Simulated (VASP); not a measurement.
**SnTe in VASP: relaxing the cell with several functionals**

Where does rocksalt SnTe come to rest with PBEsol and LDA?

The runs shown are made with VASP 6.6.1. PAW datasets, plane waves, zero pressure. Spin-unpolarised throughout; all numbers are computed.

### 1 The system as given

The cell comes from an earlier relaxation with PBE in another program.

It is cubic, Fm-3m (No. 225); conventional cell a = 6.411 Å, 32.93 Å³ an atom. Sn has 6 Te at 3.21 Å; Te has 6 Sn at 3.21 Å.

Structure file:

```xyz
2
Lattice="0.0000 3.2053 3.2053 3.2053 0.0000 3.2053 3.2053 3.2053 0.0000" Properties=species:S:1:pos:R:3 pbc="T T T"
Sn    0.0000    0.0000    0.0000
Te    3.2053    3.2053    3.2053
```

### 2 PBEsol: cell and atoms

INCAR

```
ENCUT = 600.000000
SIGMA = 0.020000
EDIFF = 1.00e-07
EDIFFG = -5.00e-03
GGA = PS
PREC = Accurate
IBRION = 2
ISIF = 3
ISMEAR = -1
NBANDS = 17
NELM = 120
NSW = 40
LASPH = .TRUE.
LCHARG = .FALSE.
LWAVE = .FALSE.
LREAL = .FALSE.
```

KPOINTS

```
KPOINTS created by Atomic Simulation Environment
0
Gamma
6 6 6
0 0 0
```

POSCAR

```
Sn Te
 1.0000000000000000
    -0.0000000000000000    3.2053449931371869    3.2053449931371869
     3.2053449931371869    0.0000000000000000    3.2053449931371869
     3.2053449931371869    3.2053449931371869   -0.0000000000000000
 Sn  Te
   1   1
Cartesian
  0.0000000000000000  0.0000000000000000  0.0000000000000000
  3.2053449931371869  3.2053449931371869  3.2053449931371869
```

Potentials: the recommended PBE PAW datasets, 20 valence electrons in the neutral cell.

Started as:

```console
mpirun -np 1 vasp_std
```

### 3 LDA: cell and atoms

INCAR, as its differences from that of step 2:

```diff
@@ -4,3 +4,3 @@
 EDIFFG = -5.00e-03
-GGA = PS
+GGA = CA
 PREC = Accurate
```

KPOINTS is that of step 2.

POSCAR is that of step 2.

Potentials: the recommended LDA PAW datasets, 20 valence electrons in the neutral cell.

**Question.** What will these runs give? Wanted: for each run, a; volume; space group.

The runs gave:

| level | a (Å) | volume (Å³/atom) | space group |
| --- | --- | --- | --- |
| PBEsol | 6.287 | 31.061 | Fm-3m |
| LDA | 6.238 | 30.340 | Fm-3m |

**Reading.** The PBEsol run changed the volume by -5.7 % from its own start of 32.93 Å³/atom. The volume spreads over 2.4 %, from LDA to PBEsol. A measured a is 6.321 Å (“Superconducting properties of the In substituted Topological Crystalline Insulator, SnTe”, 2013, arxiv:1304.4869); the misses are PBEsol -0.5 %, LDA -1.3 %. 3 values of this kind are on record in papers (6.3129 to 6.327 Å); this one was drawn at random.

**Sources of the measured values.**

From “Superconducting properties of the In substituted Topological Crystalline Insulator, SnTe”, 2013, arxiv:1304.4869, for a bulk crystal of SnTe: lattice constant a 6.321 Å.

Wall time of the runs with 2 atoms in the input: LDA relaxation, 7.9 s; PBEsol relaxation, 9.5 s. They ran on one MPI rank of Intel Xeon 6975P-C. The times give a sense of scale, and aren't a controlled comparison. The hosts were shared with other jobs, which can slow a run.
